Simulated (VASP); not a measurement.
# ScIr (Pm-3m) in VASP: single point with r2SCAN

Aim: the single point of ScIr with r2SCAN.

All numbers are computed with VASP 6.6.1; they aren't measurements. Logs are shortened: lines on timing, memory, paths and dates and some standing lists are left out, and cuts for length are marked.

**1. The cell of the first run**

The structure is cubic, space group Pm-3m (No. 221). Conventional cell: a = 3.206 Å, b = 3.206 Å, c = 3.206 Å, α = 90.00°, β = 90.00°, γ = 90.00°. Sc (site symmetry m-3m) has 8 Ir at 2.78 Å and 6 Sc at 3.21 Å within 3.7 Å. Ir (site symmetry m-3m) has 8 Sc at 2.78 Å and 6 Ir at 3.21 Å within 3.7 Å.

**2. Single point, r2SCAN**

Contents of POSCAR:

```
ScIr
1.0
    3.2060000000      0.0000000000      0.0000000000
    0.0000000000      3.2060000000      0.0000000000
    0.0000000000      0.0000000000      3.2060000000
Sc Ir
1 1
Direct
    0.5000000000      0.5000000000      0.5000000000
    0.0000000000      0.0000000000      0.0000000000
```

Contents of INCAR.step1:

```
SYSTEM = ScIr
PREC = Accurate ; ENCUT = 620
ISMEAR = 0 ; SIGMA = 0.1
LREAL = .False. ; LASPH = .True.
NELM = 120 ; NBANDS = 21
GGA = PE ; ALGO = Normal
EDIFF = 1E-5 ; LWAVE = .True.
LCHARG = .False. ; GGA_COMPAT = .False.
```

Contents of INCAR.step2:

```
SYSTEM = ScIr
PREC = Accurate ; ENCUT = 620
EDIFF = 1E-6 ; ISMEAR = 0
SIGMA = 0.1 ; LREAL = .False.
LASPH = .True. ; NELM = 120
ALGO = Normal ; ISIF = 2
LWAVE = .False. ; LCHARG = .False.
METAGGA = R2SCAN ; LMIXTAU = .True.
NBANDS = 21 ; ISTART = 1
GGA_COMPAT = .False.
```

Contents of KPOINTS:

```
Automatic mesh
0
Gamma
  6 6 6
  0 0 0
```

Potentials or basis: VASP PAW PBE potentials, release 64 (Sc_sv, Ir_sv_GW).

Started as:

```sh
> cat potpaw_PBE.64/Sc_sv/POTCAR potpaw_PBE.64/Ir_sv_GW/POTCAR > POTCAR
> cp INCAR.step1 INCAR
> mpirun -np 1 vasp_std > vasp.out
> cp INCAR.step2 INCAR
> mpirun -np 1 vasp_std > vasp.out
```

OUTCAR:

```text
SYSTEM = ScIr
   PREC = Accurate
   ENCUT = 620
   EDIFF = 1E-6
   ISMEAR = 0
   LREAL = .False.
   LASPH = .True.
   NELM = 120
   ISIF = 2
   METAGGA = R2SCAN
   ISTART = 1

 ion  position               nearest neighbor table
   1  0.500  0.500  0.500-   2 2.78   2 2.78   2 2.78   2 2.78   2 2.78   2 2.78   2 2.78   2 2.78

   2  0.000  0.000  0.000-   1 2.78   1 2.78   1 2.78   1 2.78   1 2.78   1 2.78   1 2.78   1 2.78

  LATTYP: Found a simple cubic cell.
 ALAT       =     3.2060000000

  Lattice vectors:

 A1 = (   3.2060000000,   0.0000000000,   0.0000000000)
 A2 = (   0.0000000000,   3.2060000000,   0.0000000000)
 A3 = (   0.0000000000,   0.0000000000,   3.2060000000)

Analysis of symmetry for initial positions (statically):
=====================================================================
 Subroutine PRICEL returns:
 Original cell was already a primitive cell.

 Routine SETGRP: Setting up the symmetry group for a
 simple cubic supercell.

 Subroutine GETGRP returns: Found 48 space group operations
 (whereof 48 operations were pure point group operations)
 out of a pool of 48 trial point group operations.

The static configuration has the point symmetry O_h .

Analysis of symmetry for dynamics (positions and initial velocities):
=====================================================================
 Subroutine PRICEL returns:
 Original cell was already a primitive cell.

 Routine SETGRP: Setting up the symmetry group for a
 simple cubic supercell.

 Subroutine GETGRP returns: Found 48 space group operations
 (whereof 48 operations were pure point group operations)
 out of a pool of 48 trial point group operations.

The dynamic configuration has the point symmetry O_h .

 Subroutine INISYM returns: Found 48 space group operations
 (whereof 48 operations are pure point group operations),
 and found     1 'primitive' translations

----------------------------------------------------------------------------------------

                                     Primitive cell

  volume of cell :      32.9527

  direct lattice vectors                    reciprocal lattice vectors
     3.206000000  0.000000000  0.000000000     0.311915159  0.000000000  0.000000000
     0.000000000  3.206000000  0.000000000     0.000000000  0.311915159  0.000000000
     0.000000000  0.000000000  3.206000000     0.000000000  0.000000000  0.311915159

  length of vectors
     3.206000000  3.206000000  3.206000000     0.311915159  0.311915159  0.311915159

  position of ions in fractional coordinates (direct lattice)
     0.500000000  0.500000000  0.500000000
     0.000000000  0.000000000  0.000000000

  ion indices of the primitive-cell ions
   primitive index   ion index
                 1           1
                 2           2

----------------------------------------------------------------------------------------

 KPOINTS: Automatic mesh

Automatic generation of k-mesh.
 Grid dimensions read from file:
 generate k-points for:    6    6    6

 Generating k-lattice:

  Cartesian coordinates                     Fractional coordinates (reciprocal lattice)
     0.051985860  0.000000000  0.000000000     0.166666667  0.000000000  0.000000000
     0.000000000  0.051985860  0.000000000     0.000000000  0.166666667  0.000000000
     0.000000000  0.000000000  0.051985860     0.000000000  0.000000000  0.166666667

  Length of vectors
     0.051985860  0.051985860  0.051985860

  Shift w.r.t. Gamma in fractional coordinates (k-lattice)
     0.000000000  0.000000000  0.000000000

 Subroutine IBZKPT returns following result:
 ===========================================

 Found     20 irreducible k-points:

 Following reciprocal coordinates:
            Coordinates               Weight
  0.000000  0.000000  0.000000      1.000000
  0.166667  0.000000  0.000000      6.000000
  0.333333  0.000000  0.000000      6.000000
  0.500000  0.000000  0.000000      3.000000
  0.166667  0.166667  0.000000     12.000000
  0.333333  0.166667  0.000000     24.000000
[... 12 lines left out ...]
  0.500000  0.500000  0.333333      6.000000
  0.500000  0.500000  0.500000      1.000000
   k-points           NKPTS =     20   k-points in BZ     NKDIM =     20   number of bands    NBANDS=     21
   number of dos      NEDOS =    301   number of ions     NIONS =      2
   total plane-waves  NPLWV =  21952
   dimension x,y,z NGX =    28 NGY =   28 NGZ =   28
   dimension x,y,z NGXF=    56 NGYF=   56 NGZF=   56
   ions per type =               1   1
   NGX,Y,Z   is equivalent  to a cutoff of  14.52, 14.52, 14.52 a.u.
   NGXF,Y,Z  is equivalent  to a cutoff of  29.04, 29.04, 29.04 a.u.
 SYSTEM =  ScIr
   PREC   = accura    normal or accurate (medium, high low for compatibility)
   ISTART =      1    job   : 0-new  1-cont  2-samecut
   ICHARG =      0    charge: 1-file 2-atom 10-const
   ISPIN  =      1    spin polarized calculation?
   LNONCOLLINEAR =      F non collinear calculations
   LSORBIT =      F    spin-orbit coupling
   LASPH  =      T    aspherical Exc in radial PAW
   ENCUT  =  620.0 eV  45.57 Ry    6.75 a.u.   6.51  6.51  6.51*2*pi/ulx,y,z
   NELM   =    120;   NELMIN=  2; NELMDL=  0     # of ELM steps
   EDIFF  = 0.1E-05   stopping-criterion for ELM
   LREAL  =      F    real-space projection
   EDIFFG = 0.1E-04   stopping-criterion for IOM
   NSW    =      0    number of steps for IOM
   IBRION =     -1    ionic relax: 0-MD 1-quasi-New 2-CG
   NFREE  =      0    steps in history (QN), initial steepest desc. (CG)
   ISIF   =      2    stress and relaxation
   ISYM   =      2    0-nonsym 1-usesym 2-fastsym
   POTIM  = 0.5000    time-step for ionic-motion
   TEBEG  =    0.0;   TEEND  =   0.0 temperature during run
   PSTRESS=    0.0 pullay stress
   NELECT =      28.0000    total number of electrons
   NUPDOWN=      -1.0000    fix difference up-down
   EMIN   =  10.00;   EMAX   =-10.00  energy-range for DOS
   EFERMI =   0.00;   METHOD = LEGACY
   ISMEAR =     0;   SIGMA  =   0.10  broadening in eV -4-tet -1-fermi 0-gaus
   EFERMI_NEDOS =   21; number of points for ismear=-14 and -15
   IALGO  =     38    algorithm
   IMIX   =      4    mixing-type and parameters
     AMIX     =   0.40;   BMIX     =  1.00
     AMIX_MAG =   1.60;   BMIX_MAG =  1.00
  volume/ion in A,a.u.               =      16.48       111.19
  Fermi-wavevector in a.u.,A,eV,Ry     =   1.550591  2.930193 32.712939  2.404333
  Thomas-Fermi vector in A             =   2.655233
   LORBIT       =      0    0 simple, 1 ext, 2 COOP (PROOUT), +10 PAW based schemes
   METAGGA = R2SCAN    functional components
   LHFCALC =     F    Hartree Fock is set to
   AEXX    =    0.0000 exact exchange contribution
   IVDW    =     0    specifies the selected vdW correction
   LEPSILON=     F    determine dielectric tensor
   LRPA    =     F    only Hartree local field effects (RPA)
 non-spin polarized calculation
 Gauss-broadening in eV      SIGMA  =   0.10
  energy-cutoff  :      620.00
  volume of cell :       32.95
 maximum number of plane-waves:      1189
 NGX is ok and might be reduce to    28
   NGX = 13   NGY = 13   NGZ = 13

 number of electron      27.9999997 magnetization

 Free energy of the ion-electron system (eV)
  ---------------------------------------------------
  ext. energy  EPLUGINS =         0.00000000
  ---------------------------------------------------
  free energy    TOTEN  =       -66.36305778 eV

  energy without entropy =      -66.36118851  energy(sigma->0) =      -66.36212315

 E-fermi :   8.3782     XC(G=0): -13.6181

 val. band max:        8.2035421868   @ k =   0.5000   0.5000   0.5000
 cond. band min:       8.5061758423   @ k =   0.5000   0.5000   0.1667
 fundamental gap:      0.3026336554
 Fermi energy:         8.3781502717

 k-point     1 :       0.0000    0.0000    0.0000
  band No.  band energies     occupation
      1     -85.9042      2.00000
      2     -42.8875      2.00000
      3     -42.1174      2.00000
      4     -42.1174      2.00000
      5     -42.1174      2.00000
      6     -20.4501      2.00000
[... 13 lines left out ...]
     20      16.9255      0.00000
     21      16.9255      0.00000

 k-point     2 :       0.1667    0.0000    0.0000
  band No.  band energies     occupation
      1     -85.9035      2.00000
      2     -42.8997      2.00000
      3     -42.1159      2.00000
      4     -42.1156      2.00000
      5     -42.1156      2.00000
      6     -20.5304      2.00000
[... 13 lines left out ...]
     20      15.2327      0.00000
     21      18.6552      0.00000

 k-point     3 :       0.3333    0.0000    0.0000
  band No.  band energies     occupation
      1     -85.9021      2.00000
      2     -42.9248      2.00000
      3     -42.1123      2.00000
      4     -42.1119      2.00000
      5     -42.1119      2.00000
      6     -20.6877      2.00000
[... 13 lines left out ...]
     20      13.5658      0.00000
     21      21.8524      0.00000

 k-point     4 :       0.5000    0.0000    0.0000
  band No.  band energies     occupation
      1     -85.9017      2.00000
      2     -42.9378      2.00000
      3     -42.1102      2.00000
      4     -42.1102      2.00000
      5     -42.1099      2.00000
      6     -20.7648      2.00000
[... 13 lines left out ...]
     20      13.5640      0.00000
     21      24.2229      0.00000

 k-point     5 :       0.1667    0.1667    0.0000
  band No.  band energies     occupation
      1     -85.9026      2.00000
      2     -42.9022      2.00000
      3     -42.1349      2.00000
      4     -42.1137      2.00000
      5     -42.1038      2.00000
      6     -20.5359      2.00000
[... 13 lines left out ...]
     20      16.0883      0.00000
     21      17.3044      0.00000

 k-point     6 :       0.3333    0.1667    0.0000
  band No.  band energies     occupation
      1     -85.9015      2.00000
      2     -42.9093      2.00000
      3     -42.1416      2.00000
      4     -42.1102      2.00000
      5     -42.1101      2.00000
      6     -20.6734      2.00000
[... 13 lines left out ...]
     20      14.0210      0.00000
     21      19.2946      0.00000

 k-point     7 :       0.5000    0.1667    0.0000
  band No.  band energies     occupation
      1     -85.9011      2.00000
      2     -42.9137      2.00000
      3     -42.1298      2.00000
      4     -42.1274      2.00000
      5     -42.1085      2.00000
      6     -20.7455      2.00000
[... 13 lines left out ...]
     20      13.5435      0.00000
     21      20.7014      0.00000
[... 195 lines left out ...]
      1     -85.8985      2.00000
      2     -42.8267      2.00000
      3     -42.1857      2.00000
      4     -42.1857      2.00000
      5     -42.1225      2.00000
      6     -20.6875      2.00000
[... 13 lines left out ...]
     20      14.2833      0.00000
     21      16.1358      0.00000

 k-point    17 :       0.3333    0.3333    0.3333
  band No.  band energies     occupation
      1     -85.8989      2.00000
      2     -42.8390      2.00000
      3     -42.1640      2.00000
      4     -42.1640      2.00000
      5     -42.1520      2.00000
      6     -20.6267      2.00000
[... 13 lines left out ...]
     20      16.1591      0.00000
     21      17.6051      0.00000

 k-point    18 :       0.5000    0.3333    0.3333
  band No.  band energies     occupation
      1     -85.8981      2.00000
      2     -42.8257      2.00000
      3     -42.1771      2.00000
      4     -42.1629      2.00000
      5     -42.1618      2.00000
      6     -20.6919      2.00000
[... 13 lines left out ...]
     20      15.6959      0.00000
     21      16.1969      0.00000

 k-point    19 :       0.5000    0.5000    0.3333
  band No.  band energies     occupation
      1     -85.8974      2.00000
      2     -42.8132      2.00000
      3     -42.1812      2.00000
      4     -42.1812      2.00000
      5     -42.1602      2.00000
      6     -20.6870      2.00000
[... 13 lines left out ...]
     20      16.4882      0.00000
     21      16.4882      0.00000

 k-point    20 :       0.5000    0.5000    0.5000
  band No.  band energies     occupation
      1     -85.8963      2.00000
      2     -42.8064      2.00000
      3     -42.1787      2.00000
      4     -42.1787      2.00000
      5     -42.1787      2.00000
      6     -20.6867      2.00000
[... 13 lines left out ...]
     20      18.5651      0.00000
     21      18.5651      0.00000

------------------------ aborting loop because EDIFF is reached ----------------------------------------

  FORCE on cell =-STRESS in cart. coord.  units (eV):
  Direction    XX          YY          ZZ          XY          YZ          ZX
  --------------------------------------------------------------------------------------
  -------------------------------------------------------------------------------------
  Total        0.4025975      0.4025975      0.4025975     -0.0000000      0.0000000     -0.0000000
  in kB       19.5745211     19.5745211     19.5745211     -0.0000000      0.0000000     -0.0000000
  external PRESSURE =      19.5745211 kB  Pullay stress =       0.0000000 kB

 VOLUME and BASIS-vectors are now :
 -----------------------------------------------------------------------------
  energy-cutoff  :      620.00
  volume of cell :       32.95
      direct lattice vectors                 reciprocal lattice vectors
     3.206000000  0.000000000  0.000000000     0.311915159  0.000000000  0.000000000
     0.000000000  3.206000000  0.000000000     0.000000000  0.311915159  0.000000000
     0.000000000  0.000000000  3.206000000     0.000000000  0.000000000  0.311915159

 POSITION                                       TOTAL-FORCE (eV/Angst)
 -----------------------------------------------------------------------------------
      1.60300      1.60300      1.60300         0.000000      0.000000      0.000000
      0.00000      0.00000      0.00000         0.000000      0.000000      0.000000
 -----------------------------------------------------------------------------------
    total drift:                               -0.000000      0.000000      0.000000

  FREE ENERGIE OF THE ION-ELECTRON SYSTEM (eV)
  ---------------------------------------------------
  free  energy   TOTEN  =       -66.3630577831 eV

  energy  without entropy=      -66.3611885135  energy(sigma->0) =      -66.36212315
```

It took 2.8 min on 1 thread of Intel Xeon Platinum 8259CL at 2.50GHz (Skylake/Cascade Lake), shared host; peak memory 0.18 GiB.

Results:

* Free energy: -66.3631 eV
* Pressure: 2.0 GPa
* Band gap on the k mesh: zero (bands 14 and 15 overlap by 0.59 eV)

Levels at points of the mesh, in eV from the Fermi level:
| k point | band 10 | band 11 | band 12 | band 13 | band 14 | band 15 | band 16 | band 17 | band 18 | band 19 |
| --- | --- | --- | --- | --- | --- | --- | --- | --- | --- | --- |
| (0.00, 0.00, 0.00) | -5.17 | -5.17 | -2.06 | -2.06 | -2.06 | 2.56 | 2.56 | 4.61 | 4.61 | 4.61 |
| (0.50, 0.00, 0.00) | -4.06 | -3.11 | -2.56 | -2.56 | -1.49 | 0.39 | 0.45 | 1.86 | 1.86 | 3.57 |
| (0.50, 0.50, 0.00) | -5.21 | -3.47 | -3.47 | -0.26 | 0.39 | 0.76 | 0.76 | 3.07 | 4.68 | 4.83 |
| (0.50, 0.50, 0.50) | -3.98 | -3.98 | -1.12 | -1.12 | -1.12 | -0.17 | -0.17 | 4.70 | 4.77 | 4.77 |

Caveat: the PAW data sets were made with another functional, which shifts forces and pressure a little; spin-orbit coupling is left out, which moves the levels of the heavy elements.

The gap in the log of VASP goes by the Fermi energy; the results here count the filled bands.